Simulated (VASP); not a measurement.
# Ga10PO18 (a cell with a defect) in VASP: further runs

Ga10PO18 (a cell with a defect) is run at these levels: PBE; tasks: single point.

Program: VASP 6.6.1. These are calculated values, not measurements. Logs are shortened: lines on timing, memory, paths and dates and some standing lists are left out, and cuts for length are marked.

## 1. The cell of the first run

The cell holds a defect, 29 atoms: a = 9.250 Å, b = 5.877 Å, c = 6.416 Å, α = 103.29°, β = 103.90°, γ = 90.00°.

## 2. Single point, PBE

INCAR

```
SYSTEM = Ga10PO18
PREC = Accurate
ENCUT = 520
EDIFF = 1E-6
ISMEAR = -1
SIGMA = 0.01
LREAL = .False.
LASPH = .True.
NELM = 120
ALGO = Normal
ISIF = 2
LWAVE = .False.
LCHARG = .False.
GGA = PE
NBANDS = 142
GGA_COMPAT = .False.
```

KPOINTS

```
Automatic mesh
0
Gamma
  1 1 1
  0.25 0.25 0.25
```

POSCAR

```
Ga10PO18
1.0
    0.0000000000      9.2496621800      0.0000000000
   -1.3977182400      0.0000000000      5.7085775500
    6.2279771500     -1.5416103600      0.0067278600
P Ga O
1 10 18
Direct
    0.1663936213      0.7571299967      0.7574011174
    0.2101819285      0.3359848713      0.3064679224
    0.3023836089      0.2621648363      0.8351308076
    0.0258021792      0.7966881126      0.1733876514
    0.5459831839      0.3174956460      0.3227532826
    0.6347117844      0.1775838611      0.7999088051
    0.3878774733      0.8128907939      0.2401965284
    0.7679555621      0.6350159648      0.6748677386
    0.8876084855      0.3158409417      0.3095580749
    0.9658206228      0.1795651698      0.8084044123
    0.6918353423      0.7792633406      0.1689105136
    0.1857800573      0.7756417183      0.0156566378
    0.1568202508      0.2622401215      0.9845178860
    0.2199923441      0.5018236153      0.6757950591
    0.0508071390      0.5527587797      0.3092036289
    0.0575382189      0.1082284289      0.3240094986
    0.2666674209      0.9274708889      0.6967018735
    0.4949365231      0.7517689457      0.0294463583
    0.4980790712      0.2548417867      0.9784502227
    0.6121830312      0.4097050355      0.6431299858
    0.3806748319      0.5373637259      0.3218347773
    0.3785705258      0.1245683703      0.3621363189
    0.6463240512      0.8891388357      0.6205492947
    0.8323643960      0.7358019281     -0.0047373555
    0.8304362083      0.2260692349      0.9824057372
    0.9153846884      0.3877950644      0.6333701938
    0.7288178161      0.5493465395      0.3341409042
    0.7150496826      0.0995602867      0.3002721021
    0.9999500653      0.8388262513      0.6916589601
```

Potentials or basis: VASP PAW PBE potentials, release 64 (P, Ga_d, O).

The run is started by

```console
$ cat potpaw_PBE.64/P/POTCAR potpaw_PBE.64/Ga_d/POTCAR potpaw_PBE.64/O/POTCAR > POTCAR
$ mpirun -np 1 vasp_std > vasp.out
```

OUTCAR:

```text
SYSTEM = Ga10PO18
   PREC = Accurate
   ENCUT = 520
   EDIFF = 1E-6
   ISMEAR = -1
   LREAL = .False.
   LASPH = .True.
   NELM = 120
   ISIF = 2
   GGA = PE

 ion  position               nearest neighbor table
   1  0.166  0.757  0.757-  17 1.54  14 1.59  29 1.60  12 1.60
   2  0.210  0.336  0.306-  21 1.94  13 1.95  15 1.95  16 1.99  22 2.01  14 2.33
   3  0.302  0.262  0.835-  19 1.83  13 1.83  17 1.96  14 1.97
   4  0.026  0.797  0.173-  15 1.83  16 1.85  24 1.86  12 1.97
   5  0.546  0.317  0.323-  20 1.94  21 2.00  22 2.02  28 2.03  19 2.09  27 2.15
   6  0.635  0.178  0.800-  23 1.84  20 1.86  25 1.89  19 1.89
   7  0.388  0.813  0.240-  21 1.82  22 1.83  18 1.83  12 2.04
   8  0.768  0.635  0.675-  20 1.90  23 1.92  24 1.95  26 2.01  27 2.07  29 2.43
   9  0.888  0.316  0.310-  26 1.98  25 1.98  16 1.99  27 2.02  28 2.02  15 2.05
  10  0.966  0.180  0.808-  26 1.83  25 1.85  13 1.85  29 2.02
  11  0.692  0.779  0.169-  18 1.81  28 1.87  27 1.88  24 1.89
  12  0.186  0.776  0.016-   1 1.60   4 1.97   7 2.04
  13  0.157  0.262  0.985-   3 1.83  10 1.85   2 1.95
  14  0.220  0.502  0.676-   1 1.59   3 1.97   2 2.33
  15  0.051  0.553  0.309-   4 1.83   2 1.95   9 2.05
  16  0.058  0.108  0.324-   4 1.85   2 1.99   9 1.99
  17  0.267  0.927  0.697-   1 1.54   3 1.96
  18  0.495  0.752  0.029-  11 1.81   7 1.83
  19  0.498  0.255  0.978-   3 1.83   6 1.89   5 2.09
  20  0.612  0.410  0.643-   6 1.86   8 1.90   5 1.94
  21  0.381  0.537  0.322-   7 1.82   2 1.94   5 2.00
  22  0.379  0.125  0.362-   7 1.83   2 2.01   5 2.02
  23  0.646  0.889  0.621-   6 1.84   8 1.92
  24  0.832  0.736  0.995-   4 1.86  11 1.89   8 1.95
  25  0.830  0.226  0.982-  10 1.85   6 1.89   9 1.98
  26  0.915  0.388  0.633-  10 1.83   9 1.98   8 2.01
  27  0.729  0.549  0.334-  11 1.88   9 2.02   8 2.07   5 2.15
  28  0.715  0.100  0.300-  11 1.87   9 2.02   5 2.03
  29  1.000  0.839  0.692-   1 1.60  10 2.02   8 2.43

  LATTYP: Found a triclinic cell.
 ALAT       =     5.8771994966
 B/A-ratio  =     1.6412011407
 C/A-ratio  =     2.7541529852
 COS(alpha) =     0.0064926560
 COS(beta)  =     0.5439765005
 COS(gamma) =     0.7621873503

  Lattice vectors:

 A1 = (   1.3977182400,   0.0000000000,  -5.7085775500)
 A2 = (   7.6256953900,  -1.5416103600,  -5.7018496900)
 A3 = (  -9.6605178200,  -6.1664414600, -11.4306108200)

Analysis of symmetry for initial positions (statically):
=====================================================================
 Subroutine PRICEL returns:
 Original cell was already a primitive cell.

 Routine SETGRP: Setting up the symmetry group for a
 triclinic supercell.

 Subroutine GETGRP returns: Found  1 space group operations
 (whereof  1 operations were pure point group operations)
 out of a pool of  2 trial point group operations.

The static configuration has the point symmetry C_1 .

Analysis of symmetry for dynamics (positions and initial velocities):
=====================================================================
 Subroutine PRICEL returns:
 Original cell was already a primitive cell.

 Routine SETGRP: Setting up the symmetry group for a
 triclinic supercell.

 Subroutine GETGRP returns: Found  1 space group operations
 (whereof  1 operations were pure point group operations)
 out of a pool of  2 trial point group operations.

The dynamic configuration has the point symmetry C_1 .

 Subroutine INISYM returns: Found  1 space group operations
 (whereof  1 operations are pure point group operations),
 and found     1 'primitive' translations

----------------------------------------------------------------------------------------

                                     Primitive cell

  volume of cell :     328.9392

  direct lattice vectors                    reciprocal lattice vectors
     0.000000000  9.249662180  0.000000000     0.026753887  0.108112056  0.006550563
    -1.397718240  0.000000000  5.708577550    -0.000189185  0.000000000  0.175128666
     6.227977150 -1.541610360  0.006727860     0.160523321  0.000000000  0.039303377

  length of vectors
     9.249662180  5.877199497  6.415941641     0.111565663  0.175128768  0.165264914

  position of ions in fractional coordinates (direct lattice)
     0.166393621  0.757129997  0.757401117
     0.210181928  0.335984871  0.306467922
     0.302383609  0.262164836  0.835130808
     0.025802179  0.796688113  0.173387651
     0.545983184  0.317495646  0.322753283
     0.634711784  0.177583861  0.799908805
[... 21 lines left out ...]
     0.715049683  0.099560287  0.300272102
     0.999950065  0.838826251  0.691658960

  ion indices of the primitive-cell ions
   primitive index   ion index
                 1           1
                 2           2
                 3           3
                 4           4
                 5           5
                 6           6
[... 21 lines left out ...]
                28          28
                29          29

----------------------------------------------------------------------------------------

 KPOINTS: Automatic mesh

Automatic generation of k-mesh.
 Grid dimensions read from file:
 generate k-points for:    1    1    1

 Generating k-lattice:

  Cartesian coordinates                     Fractional coordinates (reciprocal lattice)
     0.026753887  0.108112056  0.006550563     1.000000000  0.000000000  0.000000000
    -0.000189185  0.000000000  0.175128666     0.000000000  1.000000000  0.000000000
     0.160523321  0.000000000  0.039303377     0.000000000 -0.000000000  1.000000000

  Length of vectors
     0.111565663  0.175128768  0.165264914

  Shift w.r.t. Gamma in fractional coordinates (k-lattice)
     0.250000000  0.250000000  0.250000000

 Subroutine IBZKPT returns following result:
 ===========================================

 Found      1 irreducible k-points:

 Following reciprocal coordinates:
            Coordinates               Weight
  0.250000  0.250000  0.250000      2.000000
   k-points           NKPTS =      1   k-points in BZ     NKDIM =      1   number of bands    NBANDS=    142
   number of dos      NEDOS =    301   number of ions     NIONS =     29
   total plane-waves  NPLWV = 161280
   dimension x,y,z NGX =    70 NGY =   48 NGZ =   48
   dimension x,y,z NGXF=   140 NGYF=   96 NGZF=   96
   ions per type =               1  10  18
   NGX,Y,Z   is equivalent  to a cutoff of  12.58, 13.58, 12.44 a.u.
   NGXF,Y,Z  is equivalent  to a cutoff of  25.16, 27.16, 24.87 a.u.
 SYSTEM =  Ga10PO18
   PREC   = accura    normal or accurate (medium, high low for compatibility)
   ISTART =      0    job   : 0-new  1-cont  2-samecut
   ICHARG =      2    charge: 1-file 2-atom 10-const
   ISPIN  =      1    spin polarized calculation?
   LNONCOLLINEAR =      F non collinear calculations
   LSORBIT =      F    spin-orbit coupling
   LASPH  =      T    aspherical Exc in radial PAW
   ENCUT  =  520.0 eV  38.22 Ry    6.18 a.u.  17.20 10.93 11.93*2*pi/ulx,y,z
   NELM   =    120;   NELMIN=  2; NELMDL= -5     # of ELM steps
   EDIFF  = 0.1E-05   stopping-criterion for ELM
   LREAL  =      F    real-space projection
   EDIFFG = 0.1E-04   stopping-criterion for IOM
   NSW    =      0    number of steps for IOM
   IBRION =     -1    ionic relax: 0-MD 1-quasi-New 2-CG
   NFREE  =      0    steps in history (QN), initial steepest desc. (CG)
   ISIF   =      2    stress and relaxation
   ISYM   =      2    0-nonsym 1-usesym 2-fastsym
   POTIM  = 0.5000    time-step for ionic-motion
   TEBEG  =    0.0;   TEEND  =   0.0 temperature during run
   PSTRESS=    0.0 pullay stress
   NELECT =     243.0000    total number of electrons
   NUPDOWN=      -1.0000    fix difference up-down
   EMIN   =  10.00;   EMAX   =-10.00  energy-range for DOS
   EFERMI =   0.00;   METHOD = LEGACY
   ISMEAR =    -1;   SIGMA  =   0.01  broadening in eV -4-tet -1-fermi 0-gaus
   EFERMI_NEDOS =   21; number of points for ismear=-14 and -15
   IALGO  =     38    algorithm
   IMIX   =      4    mixing-type and parameters
     AMIX     =   0.40;   BMIX     =  1.00
     AMIX_MAG =   1.60;   BMIX_MAG =  1.00
  volume/ion in A,a.u.               =      11.34        76.54
  Fermi-wavevector in a.u.,A,eV,Ry     =   1.479920  2.796644 29.798998  2.190165
  Thomas-Fermi vector in A             =   2.594019
   LORBIT       =      0    0 simple, 1 ext, 2 COOP (PROOUT), +10 PAW based schemes
   GGA     = PE    functional components
   LHFCALC =     F    Hartree Fock is set to
   AEXX    =    0.0000 exact exchange contribution
   IVDW    =     0    specifies the selected vdW correction
   LEPSILON=     F    determine dielectric tensor
   LRPA    =     F    only Hartree local field effects (RPA)
 non-spin polarized calculation
  energy-cutoff  :      520.00
  volume of cell :      328.94
 maximum number of plane-waves:      8866
 NGX is ok and might be reduce to    70
   NGX = 35   NGY = 21   NGZ = 23

 number of electron     243.0000004 magnetization

 Free energy of the ion-electron system (eV)
  ---------------------------------------------------
  ext. energy  EPLUGINS =         0.00000000
  ---------------------------------------------------
  free energy    TOTEN  =      -172.41952143 eV

  energy without entropy =     -172.40565455  energy(sigma->0) =     -172.41258799

 E-fermi :   3.0070     XC(G=0): -10.9726

 val. band max:        3.0069592837   @ k =   0.2500   0.2500   0.2500
 cond. band min:       6.6606146489   @ k =   0.2500   0.2500   0.2500
 fundamental gap:      3.6536553652
 Fermi energy:         3.0069599389

 k-point     1 :       0.2500    0.2500    0.2500
  band No.  band energies     occupation
      1     -18.0339      2.00000
      2     -15.9981      2.00000
      3     -15.8799      2.00000
      4     -15.4437      2.00000
      5     -15.1435      2.00000
      6     -15.0419      2.00000
[... 125 lines left out ...]
    132       9.8771      0.00000
    133      10.2226      0.00000
 [bands above 133 left out]

------------------------ aborting loop because EDIFF is reached ----------------------------------------

  FORCE on cell =-STRESS in cart. coord.  units (eV):
  Direction    XX          YY          ZZ          XY          YZ          ZX
  --------------------------------------------------------------------------------------
  -------------------------------------------------------------------------------------
  Total        5.4407673      1.4371114      0.4455280      1.8819091      5.8548799      2.5080285
  in kB       26.5005627      6.9997960      2.1700512      9.1662899     28.5175974     12.2159547
  external PRESSURE =      11.8901366 kB  Pullay stress =       0.0000000 kB

 VOLUME and BASIS-vectors are now :
 -----------------------------------------------------------------------------
  energy-cutoff  :      520.00
  volume of cell :      328.94
      direct lattice vectors                 reciprocal lattice vectors
     0.000000000  9.249662180  0.000000000     0.026753887  0.108112056  0.006550563
    -1.397718240  0.000000000  5.708577550    -0.000189185  0.000000000  0.175128666
     6.227977150 -1.541610360  0.006727860     0.160523321  0.000000000  0.039303377

 POSITION                                       TOTAL-FORCE (eV/Angst)
 -----------------------------------------------------------------------------------
      3.65882      0.37147      4.32723        -0.003641      0.035515     -0.011211
      1.43906      1.47166      1.92006         0.030491      0.009177     -0.000760
      4.83474      1.50950      1.50221        -0.011190      0.016178      0.006615
     -0.03369     -0.02863      4.54912         0.011327      0.001920     -0.001298
      1.56633      4.55260      1.81462        -0.018331      0.014809     -0.000504
      4.73360      4.63772      1.01913        -0.003062     -0.015804     -0.003250
[... 21 lines left out ...]
      1.73093      6.15107      0.57037         0.013604      0.001526     -0.000043
      3.13519      8.18293      4.79316         0.006908      0.009911     -0.045162
 -----------------------------------------------------------------------------------
    total drift:                                0.006588     -0.000897     -0.001373

  FREE ENERGIE OF THE ION-ELECTRON SYSTEM (eV)
  ---------------------------------------------------
  free  energy   TOTEN  =      -172.4195214286 eV

  energy  without entropy=     -172.4056545476  energy(sigma->0) =     -172.41258799
```

Run time: 3.5 min. Hardware: 1 thread of Intel Xeon 8481C, shared host; peak memory 0.38 GiB.

Results:

* Free energy: -172.4195 eV
* Pressure: 1.2 GPa
* Largest force: 0.081 eV/Å
* Band gap on the k mesh: zero (an odd number of electrons rules out a gap without spin polarisation)

Forces on the atoms (eV/Å):
```
P   -0.004  0.036 -0.011
Ga   0.030  0.009 -0.001
Ga  -0.011  0.016  0.007
Ga   0.011  0.002 -0.001
Ga  -0.018  0.015 -0.001
Ga  -0.003 -0.016 -0.003
Ga   0.042  0.005  0.001
Ga   0.006  0.021  0.028
Ga  -0.010 -0.003  0.003
Ga  -0.002 -0.005  0.007
Ga   0.008  0.003 -0.003
O   -0.079  0.010 -0.012
O    0.000 -0.005 -0.007
O   -0.019 -0.032  0.068
O    0.018 -0.003  0.020
O    0.024  0.011 -0.010
O    0.012 -0.036 -0.053
O   -0.055 -0.013 -0.014
O    0.021  0.011  0.002
O    0.024 -0.022  0.003
O    0.004 -0.004  0.014
O    0.022 -0.022 -0.003
O   -0.038 -0.016 -0.010
O   -0.011  0.012 -0.002
O    0.017 -0.001  0.002
O    0.002  0.016  0.013
O   -0.011 -0.002  0.008
O    0.014  0.002  0.000
O    0.007  0.010 -0.045
```

Levels at points of the mesh, in eV from the Fermi level:
```
           k point  band 118  band 119  band 120  band 121  band 122  band 123  band 124  band 125
(0.25, 0.25, 0.25)     -0.40     -0.34     -0.23     -0.11      0.00      3.65      4.50      4.74
```

Caveat: the k points lie up to 1.10 Å⁻¹ apart, too coarse for converged energies and pressures of a metal; an odd number of electrons without spin polarisation forces a metal; a magnetic or distorted state may lie lower.

[end of part 1 of 2]

The gap in the log of VASP goes by the Fermi energy; the results here count the filled bands.